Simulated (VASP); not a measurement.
# HfTi in VASP: notebook

The runs below take HfTi through single point, with PBEsol.

Everything below comes from runs of VASP 6.6.1. Logs are shortened: lines on timing, memory, paths and dates and some standing lists are left out, and cuts for length are marked.

### Step 1. The cell of the first run

The structure is hexagonal, space group P-6m2 (No. 187). The conventional cell has a = 3.245 Å, b = 3.245 Å, c = 5.006 Å, α = 90.00°, β = 90.00°, γ = 120.00°. Within 4.1 Å of Hf (site symmetry -6m2) lie 6 Ti at 3.13 Å and 6 Hf at 3.25 Å. Ti (site symmetry -6m2) has 6 Hf at 3.13 Å and 6 Ti at 3.25 Å within 4.1 Å.

### Step 2. Single point, PBEsol (strained)

Contents of INCAR:

```
PREC = Accurate ; ENCUT = 520
EDIFF = 1E-6 ; ISMEAR = 0
SIGMA = 0.1 ; LREAL = False
LASPH = True ; NELM = 100
ALGO = Normal ; ISIF = 2
LWAVE = False ; LCHARG = False
GGA = PS ; NBANDS = 18
```

Contents of KPOINTS:

```
Automatic mesh
0
Gamma
  15 15 10
```

Contents of POSCAR:

```
HfTi
1.0
    3.2451466592      0.0000000000      0.0000000000
   -1.6225733296      2.8103794458      0.0000000000
    0.0000000000      0.0000000000      5.0056238911
Hf Ti
1 1
Direct
    0.6666666700      0.3333333300      0.5000000000
    0.3333333300      0.6666666700      0.0000000000
```

Potentials or basis: VASP PAW PBE potentials, release 64 (Hf_pv, Ti_sv).

Started as:

```console
cat potpaw_PBE.64/Hf_pv/POTCAR potpaw_PBE.64/Ti_sv/POTCAR > POTCAR
mpirun -np 1 vasp_std > vasp.out
```

OUTCAR:

```text
PREC = Accurate
   ENCUT = 520
   EDIFF = 1E-6
   ISMEAR = 0
   LREAL = False
   LASPH = True
   NELM = 100
   ISIF = 2
   GGA = PS

 ion  position               nearest neighbor table
   1  0.667  0.333  0.500-   2 3.13   2 3.13   2 3.13   2 3.13   2 3.13   2 3.13
   2  0.333  0.667  0.000-   1 3.13   1 3.13   1 3.13   1 3.13   1 3.13   1 3.13

  LATTYP: Found a hexagonal cell.
 ALAT       =     3.2451466592
 C/A-ratio  =     1.5424954299

  Lattice vectors:

 A1 = (   3.2451466592,   0.0000000000,   0.0000000000)
 A2 = (  -1.6225733296,   2.8103794458,   0.0000000000)
 A3 = (   0.0000000000,   0.0000000000,   5.0056238911)

Analysis of symmetry for initial positions (statically):
=====================================================================
 Subroutine PRICEL returns:
 Original cell was already a primitive cell.

 Routine SETGRP: Setting up the symmetry group for a
 hexagonal supercell.

 Subroutine GETGRP returns: Found 12 space group operations
 (whereof 12 operations were pure point group operations)
 out of a pool of 24 trial point group operations.

The static configuration has the point symmetry D_3h.

Analysis of symmetry for dynamics (positions and initial velocities):
=====================================================================
 Subroutine PRICEL returns:
 Original cell was already a primitive cell.

 Routine SETGRP: Setting up the symmetry group for a
 hexagonal supercell.

 Subroutine GETGRP returns: Found 12 space group operations
 (whereof 12 operations were pure point group operations)
 out of a pool of 24 trial point group operations.

The dynamic configuration has the point symmetry D_3h.

 Subroutine INISYM returns: Found 12 space group operations
 (whereof 12 operations are pure point group operations),
 and found     1 'primitive' translations

----------------------------------------------------------------------------------------

                                     Primitive cell

  volume of cell :      45.6518

  direct lattice vectors                    reciprocal lattice vectors
     3.245146659  0.000000000  0.000000000     0.308152483  0.177911919  0.000000000
    -1.622573330  2.810379446  0.000000000     0.000000000  0.355823838  0.000000000
     0.000000000  0.000000000  5.005623891     0.000000000  0.000000000  0.199775297

  length of vectors
     3.245146659  3.245146659  5.005623891     0.355823838  0.355823838  0.199775297

  position of ions in fractional coordinates (direct lattice)
     0.666666670  0.333333330  0.500000000
     0.333333330  0.666666670  0.000000000

  ion indices of the primitive-cell ions
   primitive index   ion index
                 1           1
                 2           2

----------------------------------------------------------------------------------------

 KPOINTS: Automatic mesh

Automatic generation of k-mesh.
 Grid dimensions read from file:
 generate k-points for:   15   15   10

 Generating k-lattice:

  Cartesian coordinates                     Fractional coordinates (reciprocal lattice)
     0.020543499  0.011860795  0.000000000     0.066666667 -0.000000000  0.000000000
     0.000000000  0.023721589  0.000000000     0.000000000  0.066666667  0.000000000
     0.000000000  0.000000000  0.019977530     0.000000000  0.000000000  0.100000000

  Length of vectors
     0.023721589  0.023721589  0.019977530

  Shift w.r.t. Gamma in fractional coordinates (k-lattice)
     0.000000000  0.000000000  0.000000000

 Subroutine IBZKPT returns following result:
 ===========================================

 Found    162 irreducible k-points:

 Following reciprocal coordinates:
            Coordinates               Weight
  0.000000  0.000000  0.000000      1.000000
  0.066667 -0.000000  0.000000      6.000000
  0.133333  0.000000  0.000000      6.000000
  0.200000 -0.000000  0.000000      6.000000
  0.266667  0.000000  0.000000      6.000000
  0.333333 -0.000000  0.000000      6.000000
[... 16 lines left out ...]
  0.333333  0.200000  0.000000     12.000000
  0.400000  0.200000  0.000000      6.000000
 [... further k-points ...]
   k-points           NKPTS =    162   k-points in BZ     NKDIM =    162   number of bands    NBANDS=     18
   number of dos      NEDOS =    301   number of ions     NIONS =      2
   total plane-waves  NPLWV =  23040
   dimension x,y,z NGX =    24 NGY =   24 NGZ =   40
   dimension x,y,z NGXF=    48 NGYF=   48 NGZF=   80
   ions per type =               1   1
   NGX,Y,Z   is equivalent  to a cutoff of  12.29, 12.29, 13.28 a.u.
   NGXF,Y,Z  is equivalent  to a cutoff of  24.59, 24.59, 26.57 a.u.
 SYSTEM =  unknown system
   PREC   = accura    normal or accurate (medium, high low for compatibility)
   ISTART =      0    job   : 0-new  1-cont  2-samecut
   ICHARG =      2    charge: 1-file 2-atom 10-const
   ISPIN  =      1    spin polarized calculation?
   LNONCOLLINEAR =      F non collinear calculations
   LSORBIT =      F    spin-orbit coupling
   LASPH  =      T    aspherical Exc in radial PAW
   ENCUT  =  520.0 eV  38.22 Ry    6.18 a.u.   6.03  6.03  9.31*2*pi/ulx,y,z
   NELM   =    100;   NELMIN=  2; NELMDL= -5     # of ELM steps
   EDIFF  = 0.1E-05   stopping-criterion for ELM
   LREAL  =      F    real-space projection
   EDIFFG = 0.1E-04   stopping-criterion for IOM
   NSW    =      0    number of steps for IOM
   IBRION =     -1    ionic relax: 0-MD 1-quasi-New 2-CG
   NFREE  =      0    steps in history (QN), initial steepest desc. (CG)
   ISIF   =      2    stress and relaxation
   ISYM   =      2    0-nonsym 1-usesym 2-fastsym
   POTIM  = 0.5000    time-step for ionic-motion
   TEBEG  =    0.0;   TEEND  =   0.0 temperature during run
   PSTRESS=    0.0 pullay stress
   NELECT =      22.0000    total number of electrons
   NUPDOWN=      -1.0000    fix difference up-down
   EMIN   =  10.00;   EMAX   =-10.00  energy-range for DOS
   EFERMI =   0.00;   METHOD = LEGACY
   ISMEAR =     0;   SIGMA  =   0.10  broadening in eV -4-tet -1-fermi 0-gaus
   EFERMI_NEDOS =   21; number of points for ismear=-14 and -15
   IALGO  =     38    algorithm
   IMIX   =      4    mixing-type and parameters
     AMIX     =   0.40;   BMIX     =  1.00
     AMIX_MAG =   1.60;   BMIX_MAG =  1.00
  volume/ion in A,a.u.               =      22.83       154.04
  Fermi-wavevector in a.u.,A,eV,Ry     =   1.283502  2.425467 22.413931  1.647377
  Thomas-Fermi vector in A             =   2.415751
   LORBIT       =      0    0 simple, 1 ext, 2 COOP (PROOUT), +10 PAW based schemes
   GGA     = PS    functional components
   LHFCALC =     F    Hartree Fock is set to
   AEXX    =    0.0000 exact exchange contribution
   IVDW    =     0    specifies the selected vdW correction
   LEPSILON=     F    determine dielectric tensor
   LRPA    =     F    only Hartree local field effects (RPA)
 non-spin polarized calculation
 Gauss-broadening in eV      SIGMA  =   0.10
  energy-cutoff  :      520.00
  volume of cell :       45.65
 maximum number of plane-waves:      1260
   NGX = 13   NGY = 13   NGZ = 19

 number of electron      21.9999994 magnetization

 Free energy of the ion-electron system (eV)
  ---------------------------------------------------
  ext. energy  EPLUGINS =         0.00000000
  ---------------------------------------------------
  free energy    TOTEN  =       -18.37897625 eV

  energy without entropy =      -18.36827551  energy(sigma->0) =      -18.37362588

 E-fermi :   5.1416     XC(G=0): -10.8580

 val. band max:        5.1389710461   @ k =   0.0667   0.0667   0.1000
 cond. band min:       5.1451605259   @ k =   0.1333   0.0000   0.0000
 fundamental gap:      0.0061894798
 Fermi energy:         5.1416451442

 k-point     1 :       0.0000    0.0000    0.0000
  band No.  band energies     occupation
      1     -51.8549      2.00000
      2     -28.2396      2.00000
      3     -28.0634      2.00000
      4     -28.0634      2.00000
      5     -25.5838      2.00000
      6     -25.2853      2.00000
[... 10 lines left out ...]
     17       6.7995      0.00000
     18       9.3534      0.00000

 k-point     2 :       0.0667   -0.0000    0.0000
  band No.  band energies     occupation
      1     -51.8540      2.00000
      2     -28.2377      2.00000
      3     -28.0709      2.00000
      4     -28.0653      2.00000
      5     -25.5820      2.00000
      6     -25.3066      2.00000
[... 10 lines left out ...]
     17       6.9085      0.00000
     18       9.3661      0.00000

 k-point     3 :       0.1333    0.0000    0.0000
  band No.  band energies     occupation
      1     -51.8515      2.00000
      2     -28.2325      2.00000
      3     -28.0918      2.00000
      4     -28.0704      2.00000
      5     -25.5768      2.00000
      6     -25.3666      2.00000
[... 10 lines left out ...]
     17       7.2340      0.00000
     18       9.3975      0.00000

 k-point     4 :       0.2000   -0.0000    0.0000
  band No.  band energies     occupation
      1     -51.8479      2.00000
      2     -28.2248      2.00000
      3     -28.1225      2.00000
      4     -28.0779      2.00000
      5     -25.5692      2.00000
      6     -25.4538      2.00000
[... 10 lines left out ...]
     17       7.7677      0.00000
     18       9.4336      0.00000

 k-point     5 :       0.2667    0.0000    0.0000
  band No.  band energies     occupation
      1     -51.8437      2.00000
      2     -28.2159      2.00000
      3     -28.1577      2.00000
      4     -28.0866      2.00000
      5     -25.5604      2.00000
      6     -25.5522      2.00000
[... 10 lines left out ...]
     17       8.4846      0.00000
     18       9.4633      0.00000

 k-point     6 :       0.3333   -0.0000    0.0000
  band No.  band energies     occupation
      1     -51.8397      2.00000
      2     -28.2075      2.00000
      3     -28.1911      2.00000
      4     -28.0948      2.00000
      5     -25.6448      2.00000
      6     -25.5518      2.00000
[... 10 lines left out ...]
     17       9.3327      0.00000
     18       9.4827      0.00000

 k-point     7 :       0.4000    0.0000    0.0000
  band No.  band energies     occupation
      1     -51.8366      2.00000
      2     -28.2171      2.00000
      3     -28.2009      2.00000
      4     -28.1013      2.00000
      5     -25.7160      2.00000
      6     -25.5452      2.00000
[... 10 lines left out ...]
     17       9.4929      0.00000
     18      10.2078      0.00000

 k-point     8 :       0.4667    0.0000    0.0000
  band No.  band energies     occupation
      1     -51.8349      2.00000
      2     -28.2313      2.00000
      3     -28.1973      2.00000
      4     -28.1048      2.00000
      5     -25.7546      2.00000
      6     -25.5415      2.00000
[... 10 lines left out ...]
     17       9.4968      0.00000
     18      10.8681      0.00000
[... 229 lines left out ...]
     17       9.1807      0.00000
     18      10.2415      0.00000

 k-point    20 :       0.4000    0.1333    0.0000
  band No.  band energies     occupation
      1     -51.8341      2.00000
      2     -28.2226      2.00000
      3     -28.1956      2.00000
      4     -28.1224      2.00000
      5     -25.7300      2.00000
      6     -25.5397      2.00000
[... 10 lines left out ...]
     17       9.1601      0.00000
     18      10.5139      0.00000

 k-point    21 :       0.2000    0.2000    0.0000
  band No.  band energies     occupation
      1     -51.8388      2.00000
      2     -28.2055      2.00000
      3     -28.1839      2.00000
      4     -28.1124      2.00000
      5     -25.6241      2.00000
      6     -25.5498      2.00000
[... 10 lines left out ...]
     17       9.1386      0.00000
     18       9.6793      0.00000

 k-point    22 :       0.2667    0.2000    0.0000
  band No.  band energies     occupation
      1     -51.8358      2.00000
      2     -28.1999      2.00000
      3     -28.1993      2.00000
      4     -28.1272      2.00000
      5     -25.6675      2.00000
      6     -25.5434      2.00000
[... 10 lines left out ...]
     17       9.0283      0.00000
     18      10.1707      0.00000

 k-point    23 :       0.3333    0.2000    0.0000
  band No.  band energies     occupation
      1     -51.8338      2.00000
      2     -28.2099      2.00000
      3     -28.1951      2.00000
      4     -28.1380      2.00000
      5     -25.6945      2.00000
      6     -25.5391      2.00000
[... 10 lines left out ...]
     17       8.9601      0.00000
     18      10.3299      0.00000

 k-point    24 :       0.4000    0.2000    0.0000
  band No.  band energies     occupation
      1     -51.8331      2.00000
      2     -28.2133      2.00000
      3     -28.1936      2.00000
      4     -28.1420      2.00000
      5     -25.7036      2.00000
      6     -25.5376      2.00000
[... 10 lines left out ...]
     17       8.9374      0.00000
     18      10.4818      0.00000

 [... further k-points ...]
[... 5 lines left out ...]
  --------------------------------------------------------------------------------------
  -------------------------------------------------------------------------------------
  Total       -4.1550639     -4.1550639     -3.9708637      0.0000000      0.0000000     -0.0000000
  in kB     -145.8245966   -145.8245966   -139.3599739      0.0000000      0.0000000     -0.0000000
  external PRESSURE =    -143.6697224 kB  Pullay stress =       0.0000000 kB

 VOLUME and BASIS-vectors are now :
 -----------------------------------------------------------------------------
  energy-cutoff  :      520.00
  volume of cell :       45.65
      direct lattice vectors                 reciprocal lattice vectors
     3.245146659  0.000000000  0.000000000     0.308152483  0.177911919  0.000000000
    -1.622573330  2.810379446  0.000000000     0.000000000  0.355823838  0.000000000
     0.000000000  0.000000000  5.005623891     0.000000000  0.000000000  0.199775297

 POSITION                                       TOTAL-FORCE (eV/Angst)
 -----------------------------------------------------------------------------------
      1.62257      0.93679      2.50281         0.000000      0.000000      0.000000
     -0.00000      1.87359      0.00000         0.000000      0.000000      0.000000
 -----------------------------------------------------------------------------------
    total drift:                                0.000027     -0.000016      0.000000

  FREE ENERGIE OF THE ION-ELECTRON SYSTEM (eV)
  ---------------------------------------------------
  free  energy   TOTEN  =       -18.3789762472 eV

  energy  without entropy=      -18.3682755064  energy(sigma->0) =      -18.37362588
```

Run time: 1.7 min. Hardware: 1 thread of Intel Xeon 6975P-C (Granite Rapids), shared host; peak memory 0.27 GiB.

Results:

* Free energy: -18.3790 eV
* Pressure: -14.4 GPa
* Band gap on the k mesh: zero (bands 11 and 12 overlap by 1.02 eV)

Levels at points of the mesh, in eV from the Fermi level:
| k point | band 7 | band 8 | band 9 | band 10 | band 11 | band 12 | band 13 | band 14 | band 15 | band 16 |
| --- | --- | --- | --- | --- | --- | --- | --- | --- | --- | --- |
| (0.00, 0.00, 0.00) | -30.43 | -6.49 | -2.75 | 0.59 | 0.67 | 0.67 | 1.07 | 1.30 | 1.30 | 1.66 |
| (0.00, 0.00, 0.50) | -30.43 | -5.29 | -3.95 | 0.08 | 0.38 | 0.53 | 0.53 | 0.72 | 0.72 | 2.60 |

Caveat: the cell differs from its parent crystal (strained); the cell stands under tension; the PAW data sets were made with another functional, which shifts forces and pressure a little; spin-orbit coupling is left out, which moves the levels of the heavy elements.

### Step 3. Single point, PBEsol (strained)

Contents of INCAR:

```
  ALGO = Normal
  EDIFF = 1E-6
  ENCUT = 520
  GGA = PS
  ISIF = 2
  ISMEAR = 0
  LASPH = True
  LCHARG = False
  LREAL = False
  LWAVE = False
  NBANDS = 18
  NELM = 100
  PREC = Accurate
  SIGMA = 0.1
```

Contents of KPOINTS:

```
k-points
0
Gamma
  15 15 10
```

Contents of POSCAR:

```
HfTi
1.0
    3.0234994883      0.0000000000      0.0000000000
   -1.5117497442      2.6184273652      0.0000000000
    0.0000000000      0.0000000000      4.6587864853
Hf Ti
1 1
Direct
    0.6666666700      0.3333333300      0.5000000000
    0.3333333300      0.6666666700      0.0000000000
```

Potentials or basis: VASP PAW PBE potentials, release 64 (Hf_pv, Ti_sv).

Started as:

```console
cat potpaw_PBE.64/Hf_pv/POTCAR potpaw_PBE.64/Ti_sv/POTCAR > POTCAR
mpirun -np 1 vasp_std > vasp.out
```

Wall time 93 s (1 thread of Intel Xeon 6975P-C (Granite Rapids), shared host); peak memory 0.24 GiB.

Results (log left out):

```yaml
Free_energy: -18.7164 eV
Pressure: 5.2 GPa
Band_gap_on_the_k_mesh: zero (bands 11 and 12 overlap by 1.26 eV)
```

Stress tensor (GPa, compression positive):
```
4.49 0.00 0.00
0.00 4.49 0.00
0.00 0.00 6.55
```

Levels at points of the mesh, in eV from the Fermi level:
```csv
k point,band 9,band 10,band 11,band 12,band 13,band 14
"(0.00, 0.00, 0.00)",-3.37,0.77,0.77,1.26,1.28,1.62
"(0.00, 0.00, 0.50)",-4.17,0.10,0.34,0.60,0.60,0.75
```

Caveat: the cell differs from its parent crystal (strained); the cell stands under pressure; the PAW data sets were made with another functional, which shifts forces and pressure a little; spin-orbit coupling is left out, which moves the levels of the heavy elements.

### Step 4. Single point, PBEsol (one atom moved)

Contents of INCAR:

```
PREC = Accurate
ENCUT = 520
EDIFF = 1E-6
ISMEAR = 0
SIGMA = 0.1
LREAL = F
LASPH = T
NELM = 100
ALGO = Normal
ISIF = 2
LWAVE = F
LCHARG = T
GGA = PS
LELF = T
LVHAR = T
NBANDS = 18
```

Contents of KPOINTS:

```
regular mesh
0
Gamma
  15 15 8
```

Contents of POSCAR:

```
HfTi
1.0
    3.0861482988      0.0000000000      0.0000000000
   -1.5430741494      2.6726828266      0.0000000000
    0.0000000000      0.0000000000      4.8292593400
Hf Ti
1 1
Direct
    0.6666666700      0.3333333300      0.5000000000
    0.3479146124      0.6666666700      0.0000000000
```

Started as:

```console
cat potpaw_PBE.64/Hf_pv/POTCAR potpaw_PBE.64/Ti_sv/POTCAR > POTCAR
mpirun -np 1 vasp_std > vasp.out
```

Run time: 5.4 min. Hardware: 1 thread of Intel Xeon 6975P-C (Granite Rapids), shared host; peak memory 0.5 GiB.

The run converged. Its results:

| Item | Value |
| --- | --- |
| Free energy | -18.7262 eV |
| Pressure | -3.8 GPa |
| Largest force | 0.075 eV/Å |
| Band gap on the k mesh | zero (bands 11 and 12 overlap by 1.16 eV) |

Forces on the atoms (eV/Å):
```
Hf   0.075 -0.001  0.000
Ti  -0.075  0.001  0.000
```

Stress tensor (GPa, compression positive):
```
-3.71 -0.44  0.00
-0.44 -3.73  0.00
 0.00  0.00 -4.10
```

Levels at points of the mesh, in eV from the Fermi level:
```csv
k point,band 9,band 10,band 11,band 12,band 13,band 14
"(0.00, 0.00, 0.00)",-3.14,0.75,0.78,0.85,1.10,1.52
"(0.00, 0.00, 0.50)",-4.14,0.06,0.27,0.61,0.64,0.81
```

Caveat: the cell differs from its parent crystal (one atom moved); the cell stands under tension; the PAW data sets were made with another functional, which shifts forces and pressure a little; spin-orbit coupling is left out, which moves the levels of the heavy elements.

(Continued in part 2 of 2.)
